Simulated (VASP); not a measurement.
# CeO2: structure and properties in VASP, part 11 of 11

What structure and properties does PBE + U give CeO2, and how near are they to the measured ones? The start is a cell from a database of measured crystal structures.

VASP 6.6.1, plane waves and PAW; the level of theory is named at each step.

Still holding for the runs below: DFT+U on an f shell has many metastable occupations, and no search among them was made.

So far, gap on the k-mesh (eV): step 2 (full relaxation (PBE + U)) 2.37; step 9 (volume scan with PBE + U, volume scale 0.96) 2.52; step 17 (optical spectrum (PBE + U)) 2.25; step 18 (independent-particle dielectric function (PBE + U)) 2.29; step 19 (core-level energies (PBE + U)) 2.37. The relaxed cell has a = 5.501 Å (conventional setting).

### Step 20. Bands along the symmetry lines (PBE + U + SOC)

This step: PBE, DFT+U (Ce f 5 eV), spin-orbit coupling, no spin polarisation; plane waves and PAW (Ce, O) (VASP 6.6.1).

Levels along the symmetry lines show where the bands peak and cross; KPOINTS_OPT computes them in the converged potential. Spin-orbit coupling needs spinors and the noncollinear program, where each band holds one electron.

The input, INCAR:

```
SYSTEM = CeO2
PREC = Accurate
ENCUT = 520
EDIFF = 1E-06
NELM = 100
ISMEAR = 0
SIGMA = 0.05
LREAL = .FALSE.
ALGO = Normal
GGA = PE
LNONCOLLINEAR = .TRUE.
MAGMOM = 0 0 0 0 0 0 0 0 0
NBANDS = 36
GGA_COMPAT = .FALSE.
LASPH = .TRUE.
LSORBIT = .TRUE.
LDAU = .TRUE.
LDAUTYPE = 2
LDAUL = 3 -1
LDAUU = 5 0
LDAUJ = 0 0
LDAUPRINT = 1
LMAXMIX = 6
LORBIT = 11
LWAVE = .FALSE.
LCHARG = .FALSE.
KPAR = 2
```

The input, POSCAR:

```
CeO2
1.0
    0.0000000000      2.7505831653      2.7505831653
    2.7505831653      0.0000000000      2.7505831653
    2.7505831653      2.7505831653      0.0000000000
Ce O
1 2
Direct
    0.0000000000      0.0000000000      0.0000000000
    0.2500000000      0.2500000000      0.2500000000
    0.7500000000      0.7500000000      0.7500000000
```

The input, KPOINTS:

```
Automatic mesh
0
Gamma
5 5 5
0 0 0
```

The input, KPOINTS_OPT:

```
Line mode
16
Line-mode
Reciprocal
  0.00000000   0.00000000   0.00000000 GAMMA
  0.50000000   0.00000000   0.50000000 X

  0.50000000   0.00000000   0.50000000 X
  0.50000000   0.25000000   0.75000000 W

  0.50000000   0.25000000   0.75000000 W
  0.37500000   0.37500000   0.75000000 K

  0.37500000   0.37500000   0.75000000 K
  0.00000000   0.00000000   0.00000000 GAMMA

  0.00000000   0.00000000   0.00000000 GAMMA
  0.50000000   0.50000000   0.50000000 L

  0.50000000   0.50000000   0.50000000 L
  0.62500000   0.25000000   0.62500000 U

  0.62500000   0.25000000   0.62500000 U
  0.50000000   0.25000000   0.75000000 W

  0.50000000   0.25000000   0.75000000 W
  0.50000000   0.50000000   0.50000000 L

  0.50000000   0.50000000   0.50000000 L
  0.37500000   0.37500000   0.75000000 K

  0.62500000   0.25000000   0.62500000 U
  0.50000000   0.00000000   0.50000000 X
```

PAW data sets: Ce and O (PBE family, release 64).

On the command line:

```sh
$ mpirun -np 2 vasp_ncl
```

The log of the run:

```text
[... set-up lines as in an earlier step ...]
 entering main loop
       N       E                     dE             d eps       ncg     rms          rms(c)
DAV:   1     0.305955931912E+03    0.30596E+03   -0.10318E+04   720   0.172E+03
DAV:   2     0.526280325366E+02   -0.25333E+03   -0.20609E+03   768   0.354E+02
DAV:   3    -0.257357155287E+02   -0.78364E+02   -0.74211E+02   888   0.183E+02
DAV:   4    -0.312225452415E+02   -0.54868E+01   -0.54493E+01  1148   0.521E+01
DAV:   5    -0.314959629672E+02   -0.27342E+00   -0.27299E+00  1312   0.119E+01    0.238E+01
DAV:   6    -0.248504041557E+02    0.66456E+01   -0.48271E+01  1036   0.495E+01    0.100E+01
DAV:   7    -0.251347139894E+02   -0.28431E+00   -0.16053E+01  1012   0.532E+01    0.129E+01
DAV:   8    -0.249210933138E+02    0.21362E+00   -0.12596E+00  1248   0.953E+00    0.887E+00
DAV:   9    -0.249367319958E+02   -0.15639E-01   -0.40755E+00   968   0.204E+01    0.636E+00
DAV:  10    -0.246443005988E+02    0.29243E+00   -0.14914E+00  1128   0.139E+01    0.922E-01
DAV:  11    -0.246543796090E+02   -0.10079E-01   -0.12711E-01  1080   0.244E+00    0.451E-01
DAV:  12    -0.246610713419E+02   -0.66917E-02   -0.40708E-02  1256   0.198E+00    0.989E-01
DAV:  13    -0.246654902674E+02   -0.44189E-02   -0.92337E-02   960   0.387E+00    0.102E+00
DAV:  14    -0.246583169106E+02    0.71734E-02   -0.13226E-02  1000   0.155E+00    0.268E-01
DAV:  15    -0.246574968817E+02    0.82003E-03   -0.26881E-03  1104   0.515E-01    0.820E-02
DAV:  16    -0.246574423129E+02    0.54569E-04   -0.26581E-04  1224   0.138E-01    0.515E-02
DAV:  17    -0.246573828788E+02    0.59434E-04   -0.25245E-04  1048   0.198E-01    0.207E-02
DAV:  18    -0.246573838435E+02   -0.96469E-06   -0.20007E-05  1128   0.437E-02    0.571E-03
DAV:  19    -0.246573838420E+02    0.15721E-08   -0.23676E-06   944   0.144E-02
   1 F= -.24657384E+02 E0= -.24657384E+02  d E =-.140795E-20  mag=     0.0000    -0.0000     0.0000
 Start KPOINTS_OPT (optional k-point list driver)
k-point batch [1-10\160]
       N       E                     dE             ncg
DAV:   1     0.166978316822E+04    0.29256E+03      720
DAV:   2    -0.652515488117E+03   -0.23223E+04      820
DAV:   3    -0.117836648595E+04   -0.52585E+03      840
DAV:   4    -0.124422297768E+04   -0.65856E+02     1068
DAV:   5    -0.124673916390E+04   -0.25162E+01     1160
DAV:   6    -0.124700253784E+04   -0.26337E+00     1264
DAV:   7    -0.124701298598E+04   -0.10448E-01     1200
DAV:   8    -0.124701371890E+04   -0.73293E-03     1248
DAV:   9    -0.124701379230E+04   -0.73401E-04     1232
DAV:  10    -0.124701380131E+04   -0.90044E-05     1160
DAV:  11    -0.124701380193E+04   -0.62453E-06      832
[...]
k-point batch [151-160\160]
       N       E                     dE             ncg
DAV:   1     0.142230394585E+04   -0.70922E+04      720
DAV:   2    -0.642032255217E+03   -0.20643E+04      836
DAV:   3    -0.112236384491E+04   -0.48033E+03      880
DAV:   4    -0.119026627768E+04   -0.67902E+02     1180
DAV:   5    -0.119416978310E+04   -0.39035E+01     1168
DAV:   6    -0.119437629644E+04   -0.20651E+00     1280
DAV:   7    -0.119438992766E+04   -0.13631E-01     1248
DAV:   8    -0.119439054973E+04   -0.62207E-03     1200
DAV:   9    -0.119439062402E+04   -0.74290E-04     1288
DAV:  10    -0.119439063219E+04   -0.81667E-05     1096
DAV:  11    -0.119439063287E+04   -0.67863E-06      664
```

Elapsed: 7.3 min, on 2 MPI ranks of AMD EPYC 7R43, shared host; peak memory 0.53 GiB.

From OUTCAR (step 20):

```text
   k-points           NKPTS =     10   k-points in BZ     NKDIM =     10   number of bands    NBANDS=     36

   NELECT =      24.0000    total number of electrons

atom =   1  type =  1  l = 3

 onsite density matrix

spin component  1

  0.0388  0.0000  0.0104 -0.0000  0.0000 -0.0000  0.0000     -0.0000  0.0000  0.0000  0.0000 -0.0008 -0.0000  0.0036
  0.0000  0.1379  0.0000  0.0000 -0.0000  0.0000 -0.0000     -0.0000  0.0000 -0.0000  0.0000 -0.0000  0.0033  0.0000
  0.0104  0.0000  0.0334  0.0000 -0.0000  0.0000  0.0000     -0.0000  0.0000  0.0000  0.0000  0.0003  0.0000  0.0008
 -0.0000  0.0000  0.0000  0.0468  0.0000 -0.0000  0.0000     -0.0000 -0.0000 -0.0000 -0.0000  0.0000  0.0000 -0.0000
  0.0000 -0.0000 -0.0000  0.0000  0.0334  0.0000 -0.0104      0.0008  0.0000 -0.0003 -0.0000  0.0000  0.0000  0.0000
 -0.0000  0.0000  0.0000 -0.0000  0.0000  0.0254  0.0000      0.0000 -0.0033 -0.0000 -0.0000 -0.0000  0.0000  0.0000
  0.0000 -0.0000  0.0000  0.0000 -0.0104  0.0000  0.0388     -0.0036 -0.0000 -0.0008  0.0000 -0.0000 -0.0000 -0.0000

spin component  2

 -0.0000  0.0020 -0.0000 -0.0000 -0.0000 -0.0000  0.0000      0.0000  0.0000  0.0000 -0.0013  0.0000 -0.0011 -0.0000
 -0.0020 -0.0000  0.0026 -0.0000 -0.0000 -0.0000 -0.0000      0.0000  0.0000 -0.0000 -0.0000 -0.0026  0.0000 -0.0020
  0.0000 -0.0026 -0.0000  0.0000  0.0000 -0.0000 -0.0000     -0.0000 -0.0000  0.0000 -0.0031 -0.0000 -0.0013  0.0000
 -0.0000  0.0000  0.0000 -0.0000 -0.0031 -0.0000  0.0013      0.0013  0.0000  0.0031 -0.0000  0.0000  0.0000  0.0000
  0.0000 -0.0000 -0.0000  0.0031  0.0000 -0.0013 -0.0000     -0.0000  0.0026  0.0000  0.0000 -0.0000  0.0000  0.0000
 -0.0000 -0.0000 -0.0000  0.0000  0.0013  0.0000 -0.0011      0.0011  0.0000  0.0013 -0.0000  0.0000  0.0000 -0.0000
 -0.0000 -0.0000  0.0000 -0.0013  0.0000  0.0011  0.0000      0.0000  0.0020 -0.0000  0.0000 -0.0000 -0.0000 -0.0000

spin component  3

 -0.0000 -0.0020  0.0000 -0.0000  0.0000 -0.0000 -0.0000     -0.0000 -0.0000  0.0000 -0.0013  0.0000 -0.0011 -0.0000
  0.0020 -0.0000 -0.0026  0.0000 -0.0000 -0.0000 -0.0000     -0.0000 -0.0000  0.0000 -0.0000 -0.0026 -0.0000 -0.0020
 -0.0000  0.0026 -0.0000  0.0000 -0.0000 -0.0000  0.0000     -0.0000  0.0000 -0.0000 -0.0031 -0.0000 -0.0013  0.0000
 -0.0000 -0.0000  0.0000 -0.0000  0.0031  0.0000 -0.0013      0.0013  0.0000  0.0031  0.0000 -0.0000  0.0000 -0.0000
 -0.0000 -0.0000  0.0000 -0.0031  0.0000  0.0013  0.0000     -0.0000  0.0026  0.0000 -0.0000  0.0000 -0.0000  0.0000
 -0.0000 -0.0000 -0.0000 -0.0000 -0.0013  0.0000  0.0011      0.0011 -0.0000  0.0013 -0.0000 -0.0000 -0.0000  0.0000
  0.0000 -0.0000 -0.0000  0.0013 -0.0000 -0.0011  0.0000      0.0000  0.0020 -0.0000 -0.0000 -0.0000  0.0000  0.0000

spin component  4

  0.0388  0.0000  0.0104 -0.0000 -0.0000 -0.0000  0.0000     -0.0000 -0.0000 -0.0000 -0.0000  0.0008  0.0000 -0.0036
  0.0000  0.1379  0.0000  0.0000 -0.0000 -0.0000 -0.0000      0.0000  0.0000  0.0000 -0.0000 -0.0000 -0.0033 -0.0000
  0.0104  0.0000  0.0334  0.0000 -0.0000  0.0000 -0.0000      0.0000 -0.0000  0.0000 -0.0000 -0.0003 -0.0000 -0.0008
 -0.0000  0.0000  0.0000  0.0468  0.0000 -0.0000  0.0000      0.0000  0.0000  0.0000 -0.0000 -0.0000 -0.0000  0.0000
 -0.0000 -0.0000 -0.0000  0.0000  0.0334  0.0000 -0.0104     -0.0008  0.0000  0.0003  0.0000  0.0000 -0.0000 -0.0000
 -0.0000 -0.0000  0.0000 -0.0000  0.0000  0.0254  0.0000     -0.0000  0.0033  0.0000  0.0000  0.0000  0.0000 -0.0000
  0.0000 -0.0000 -0.0000  0.0000 -0.0104  0.0000  0.0388      0.0036  0.0000  0.0008 -0.0000  0.0000  0.0000 -0.0000

 occupancies and eigenvectors

  o =  0.0247  v =  0.3547 -0.0000 -0.3345  0.0003  0.0332  0.0054  0.0211 -0.0518  0.0000  0.0716  0.0022  0.0010 -0.0467 -0.0001      0.0000  0.0000  0.0095  0.0076 -0.6245  0.0651 -0.4978  0.0025  0.0000 -0.0039 -0.0867 -0.0120  0.3169 -0.0224
[...]
o =  0.0501  v = -0.0511 -0.0000 -0.0298 -0.0958  0.0004  0.0304 -0.0004 -0.4543  0.0000 -0.2709 -0.0007 -0.1624  0.0000  0.2186      0.0000  0.0000 -0.0001 -0.2102  0.0512  0.0854 -0.0695  0.1548 -0.0000  0.0883 -0.0276 -0.4334  0.0098  0.5943
  o =  0.0501  v =  0.4722  0.0000  0.2773 -0.0065 -0.0094  0.0035  0.0102 -0.0530 -0.0000 -0.0329  0.0154 -0.0171 -0.0009  0.0239      0.0000  0.0000  0.0025 -0.0166 -0.4660  0.0095  0.6347  0.0195  0.0000  0.0120  0.2441 -0.0457 -0.0901  0.0641
  o =  0.0501  v =  0.1969 -0.0000  0.1877 -0.5165  0.0030 -0.0167 -0.0033  0.2650  0.0000  0.2540 -0.0050 -0.1309  0.0003  0.0697      0.0000  0.0000 -0.0008 -0.4669  0.0758 -0.0178 -0.0302 -0.2743  0.0000 -0.2684 -0.3409 -0.1069 -0.0136  0.0460
  o =  0.0501  v = -0.3874 -0.0000 -0.3731 -0.2578 -0.0100 -0.0082  0.0109  0.1299 -0.0000  0.1247  0.0163 -0.0659 -0.0009  0.0356      0.0000  0.0000  0.0027 -0.2297 -0.1628 -0.0087  0.0743 -0.1360 -0.0000 -0.1334  0.6932 -0.0529  0.0255  0.0231
  o =  0.1382  v =  0.0106  0.8053 -0.0137 -0.0000  0.0000 -0.0000 -0.0000  0.0144 -0.5907 -0.0186 -0.0000  0.0000  0.0000  0.0000      0.0000  0.0006 -0.0000 -0.0000  0.0137  0.0235  0.0106  0.0000 -0.0003 -0.0000 -0.0000 -0.0186  0.0173 -0.0144
  o =  0.1382  v = -0.0144  0.5907  0.0186 -0.0000  0.0000 -0.0000  0.0000  0.0106  0.8053 -0.0137  0.0000  0.0000 -0.0000  0.0000      0.0000  0.0004  0.0000 -0.0000 -0.0186  0.0173 -0.0144  0.0000  0.0004 -0.0000 -0.0000 -0.0137 -0.0235 -0.0106

 E-fermi :   5.4312

 k-point     1 :       0.0000    0.0000    0.0000
  band No.  band energies     occupation
    ...
     20       4.6975      1.00000
     21       4.7588      1.00000
     22       4.7588      1.00000
     23       4.7588      1.00000
     24       4.7588      1.00000
     25       7.4630      0.00000
     26       7.4630      0.00000
     27       7.8581      0.00000
     28       7.8581      0.00000
     29       7.8581      0.00000
    ...

 k-point     2 :       0.2000    0.0000    0.0000
  band No.  band energies     occupation
    ...
     20       4.3510      1.00000
     21       4.5275      1.00000
     22       4.5275      1.00000
     23       4.5861      1.00000
     24       4.5861      1.00000
     25       7.4912      0.00000
     26       7.4912      0.00000
     27       7.7457      0.00000
     28       7.7457      0.00000
     29       7.8048      0.00000
    ...

  Total       -0.0149351     -0.0149351     -0.0149351      0.0000000     -0.0000000     -0.0000000
  in kB       -0.5749288     -0.5749288     -0.5749288      0.0000000     -0.0000000     -0.0000000
  external PRESSURE =      -0.5749288 kB  Pullay stress =       0.0000000 kB

 POSITION                                       TOTAL-FORCE (eV/Angst)
 -----------------------------------------------------------------------------------
      0.00000      0.00000      0.00000         0.000000      0.000000      0.000000
      1.37529      1.37529      1.37529         0.000000     -0.000000     -0.000000
      4.12587      4.12587      4.12587        -0.000000      0.000000     -0.000000
 -----------------------------------------------------------------------------------
    total drift:                                0.000000      0.000000      0.000000

  FREE ENERGIE OF THE ION-ELECTRON SYSTEM (eV)
  ---------------------------------------------------
  free  energy   TOTEN  =       -24.6573838420 eV

  energy  without entropy=      -24.6573838420  energy(sigma->0) =      -24.65738384

 Spin-Orbit-Coupling matrix elements
 Ion:    1  E_soc:     -0.6660357
 Ion:    2  E_soc:     -0.0006303
 Ion:    3  E_soc:     -0.0006303

 magnetization (x)
# of ion       s       p       d       f       tot
--------------------------------------------------
    1        0.000  -0.000   0.000  -0.000   0.000
    2       -0.000   0.000   0.000   0.000  -0.000
    3        0.000   0.000   0.000   0.000   0.000
--------------------------------------------------
tot          0.000   0.000   0.000  -0.000   0.000

 magnetization (y)
# of ion       s       p       d       f       tot
--------------------------------------------------
    1        0.000  -0.000  -0.000   0.000  -0.000
    2       -0.000   0.000   0.000   0.000  -0.000
    3        0.000   0.000   0.000   0.000   0.000
--------------------------------------------------
tot          0.000  -0.000  -0.000   0.000  -0.000

 magnetization (z)
# of ion       s       p       d       f       tot
--------------------------------------------------
    1        0.000  -0.000   0.000  -0.000   0.000
    2        0.000   0.000   0.000   0.000   0.000
    3        0.000   0.000   0.000   0.000   0.000
--------------------------------------------------
tot          0.000  -0.000   0.000  -0.000   0.000

[... 6 parts as in an earlier step ...]

[... 9 further parts left out ...]
```

This run has no spin polarisation, although Ce can carry a moment.

This step gave:

```yaml
scf_cycles: 19
bands: 36
irreducible_k_points: 10
free_energy_toten: -24.66 eV
fermi_energy: 5.431 eV
pressure: -0.05749 GPa
least_gap_on_mesh_and_path: 2.168 eV
least_direct_gap_on_mesh_and_path: 2.328 eV
valence_top_at_k: 0.25, 0.25, 0.5
conduction_bottom_at_k: 0.5, 0.5, 0.5
least_direct_gap_at_k: 0.275, 0.275, 0.55
```

On-site spin-orbit energy by atom:

| atom | on-site spin-orbit energy (eV) |
| --- | --- |
| Ce1 | -0.666 |
| O2 | -0.001 |
| O3 | -0.001 |

The electronic bands at the labelled points (eV, zero at the valence-band top; v1 is the highest filled band, c1 the lowest empty one):

| point | v4 | v3 | v2 | v1 | c1 | c2 | c3 | c4 |
| --- | --- | --- | --- | --- | --- | --- | --- | --- |
| Γ | -0.40 | -0.40 | -0.40 | -0.40 | 2.30 | 2.30 | 2.70 | 2.70 |
| 0.53 of the way | -0.23 | -0.23 | -0.13 | -0.13 | 2.40 | 2.40 | 2.48 | 2.48 |
| X | -0.79 | -0.79 | -0.46 | -0.46 | 2.28 | 2.28 | 2.48 | 2.48 |
| 0.47 of the way | -0.77 | -0.77 | -0.50 | -0.50 | 2.28 | 2.28 | 2.46 | 2.46 |
| W | -0.69 | -0.69 | -0.57 | -0.57 | 2.27 | 2.27 | 2.44 | 2.44 |
| 0.47 of the way | -0.59 | -0.59 | -0.50 | -0.50 | 2.27 | 2.27 | 2.44 | 2.44 |
| K | -0.61 | -0.61 | -0.37 | -0.37 | 2.28 | 2.28 | 2.44 | 2.44 |
| 0.47 of the way | -1.15 | -1.15 | -0.05 | -0.05 | 2.38 | 2.38 | 2.46 | 2.46 |
| Γ | -0.40 | -0.40 | -0.40 | -0.40 | 2.30 | 2.30 | 2.70 | 2.70 |
| 0.47 of the way | -0.68 | -0.68 | -0.61 | -0.61 | 2.34 | 2.34 | 2.56 | 2.56 |
| L | -0.77 | -0.77 | -0.64 | -0.64 | 2.17 | 2.17 | 2.53 | 2.53 |
| 0.47 of the way | -0.85 | -0.85 | -0.28 | -0.28 | 2.22 | 2.22 | 2.50 | 2.50 |
| U | -0.61 | -0.61 | -0.37 | -0.37 | 2.28 | 2.28 | 2.44 | 2.44 |
| 0.47 of the way | -0.59 | -0.59 | -0.47 | -0.47 | 2.27 | 2.27 | 2.44 | 2.44 |
| W | -0.69 | -0.69 | -0.57 | -0.57 | 2.27 | 2.27 | 2.44 | 2.44 |
| 0.53 of the way | -0.85 | -0.85 | -0.26 | -0.26 | 2.23 | 2.23 | 2.49 | 2.49 |
| L | -0.77 | -0.77 | -0.64 | -0.64 | 2.17 | 2.17 | 2.53 | 2.53 |
| 0.47 of the way | -0.85 | -0.85 | -0.28 | -0.28 | 2.22 | 2.22 | 2.50 | 2.50 |
| K | -0.61 | -0.61 | -0.37 | -0.37 | 2.28 | 2.28 | 2.44 | 2.44 |
| jump to U | -0.61 | -0.61 | -0.37 | -0.37 | 2.28 | 2.28 | 2.44 | 2.44 |
| 0.53 of the way | -0.69 | -0.69 | -0.48 | -0.48 | 2.28 | 2.28 | 2.47 | 2.47 |
| X | -0.79 | -0.79 | -0.46 | -0.46 | 2.28 | 2.28 | 2.48 | 2.48 |

Of the projections kept (Ce, O), the largest for each band there; the rest of the weight can lie on other orbitals:

| point | v4 | v3 | v2 | v1 | c1 | c2 | c3 | c4 |
| --- | --- | --- | --- | --- | --- | --- | --- | --- |
| Γ | O 0.75 | O 0.75 | O 0.75 | O 0.75 | Ce 0.99 | Ce 0.99 | Ce 0.97 | Ce 0.97 |
| X | O 0.84 | O 0.84 | O 0.71 | O 0.71 | Ce 1.00 | Ce 1.00 | Ce 0.99 | Ce 0.99 |
| W | O 0.83 | O 0.83 | O 0.72 | O 0.72 | Ce 0.99 | Ce 0.99 | Ce 0.99 | Ce 0.99 |
| K | O 0.73 | O 0.73 | O 0.85 | O 0.85 | Ce 1.00 | Ce 1.00 | Ce 0.99 | Ce 0.99 |
| Γ | O 0.75 | O 0.75 | O 0.75 | O 0.75 | Ce 0.99 | Ce 0.99 | Ce 0.97 | Ce 0.97 |
| L | O 0.79 | O 0.79 | O 0.77 | O 0.77 | Ce 1.00 | Ce 1.00 | Ce 0.98 | Ce 0.98 |

The gap moves by -0.08 eV against PBE, DFT+U (Ce f 5 eV), spin-polarised from a ferromagnetic start (one magnetic atom a cell), which ran on another mesh.

### Step 21. Results

| Quantity | Value |
| --- | --- |
| relaxed volume | 13.87 Å³/atom |
| relaxed conventional cell a, b, c | 5.501, 5.501, 5.501 Å |
| space group after relaxing, within 0.02 Å | Fm-3m (No. 225) |
| moment of the cell (9×9×9 mesh) | 0 μB |
| band gap | 2.25 eV, indirect (least direct gap of that run 2.43 eV) |
| gap among the points of the DOS mesh alone, an upper bound | 2.29 eV |
| highest zone-centre mode | 433 cm⁻¹ |
| bulk modulus from the fit | 182 GPa |
| volume from the fit | 13.9 Å³/atom |
| strongest peak of ε2, mean over directions | 9.12 eV |
| ε1 at zero frequency, no local fields, mean | 6.71 |
| shallowest level of the frozen cores | Ce1 4d, 105.7 eV deep |
| band gap (PBE + U + SOC) | 2.17 eV, indirect (least direct gap of that run 2.33 eV) |

In words: With PBE + U, CeO2 relaxes to 13.87 Å³/atom in space group Fm-3m, has an indirect gap of 2.25 eV, loses the moments it was started with and has a bulk modulus of 182 GPa. Against the listed cell the volume lies +5.3 %. Band structure (PBE + U): The path shows an indirect gap of 2.25 eV (valence top between K and Γ, conduction bottom at L). The least direct gap is 2.43 eV. Vibrations at Γ (PBE + U): The highest mode in this list at Γ, 433.3 cm⁻¹, is mostly motion of O (100 % of the kinetic energy). Bands along the symmetry lines (PBE + U + SOC): The path shows an indirect gap of 2.17 eV (valence top between K and Γ, conduction bottom at L). The least direct gap is 2.33 eV. Semilocal functionals usually underestimate gaps. Only the typed magnetic starts were tried, so the magnetic ground state may differ and with it the other results. Modes at Γ alone can't show that the crystal is stable at other wave vectors, and the LO-TO splitting is not included. No search among competing phases was made, and a listed structure need not be the one stable at ambient conditions. All values are for a static lattice at zero temperature.

Comparison with the measured values:

| quantity | measured | PBE, DFT+U | Birch-Murnaghan fit, PBE, DFT+U |
| --- | --- | --- | --- |
| lattice constant a (Å) | 5.41168 | 5.501 (+1.7 %) | - |
| bulk modulus (GPa) | 204 | - | 182 (-11.0 %) |
| Raman mode, F2g (cm⁻¹) | 465 | 433 (-6.8 %) | - |

Measured values from pmc:5294393 (2017), pmc:6474893 (2019) and arxiv:1205.3334 (2012).

Verdict: The lattice constant a is off by +1.7 %: a clear miss. The bulk modulus is off by -11.0 %: fair agreement. The Raman mode is off by -6.8 %: fair agreement. The grades are ours: good and fair within 0.7 and 1.5 % for the lattice constant a, 5 and 12 % for the bulk modulus and 3 and 7 % for the Raman mode. Zero-point motion and thermal expansion (measured at up to 300 K) are not in the computed lattice constants, bulk modulus and Raman mode. As a rule both would widen the computed cell, so the excess over experiment is if anything larger than shown.

[Lines on the potential files, build, host, timing and source positions are cut from VASP's logs without a mark.]

[Logs are printed without paths, hosts, clocks, repeated set-up lines and the standing remarks that a program may print on its own settings, such as how far it seeks lower states.]

[Hosts, paths, dates, database ids (printed as entryN), source tags and the programs' standing remarks are cut or masked in the printed files.]

[A measured line is paired with the nearest computed mode of its activity, which favours agreement.]

[In band tables of VASP the shares of atoms and orbitals are scaled to a sum of 1 inside the atoms' spheres.]
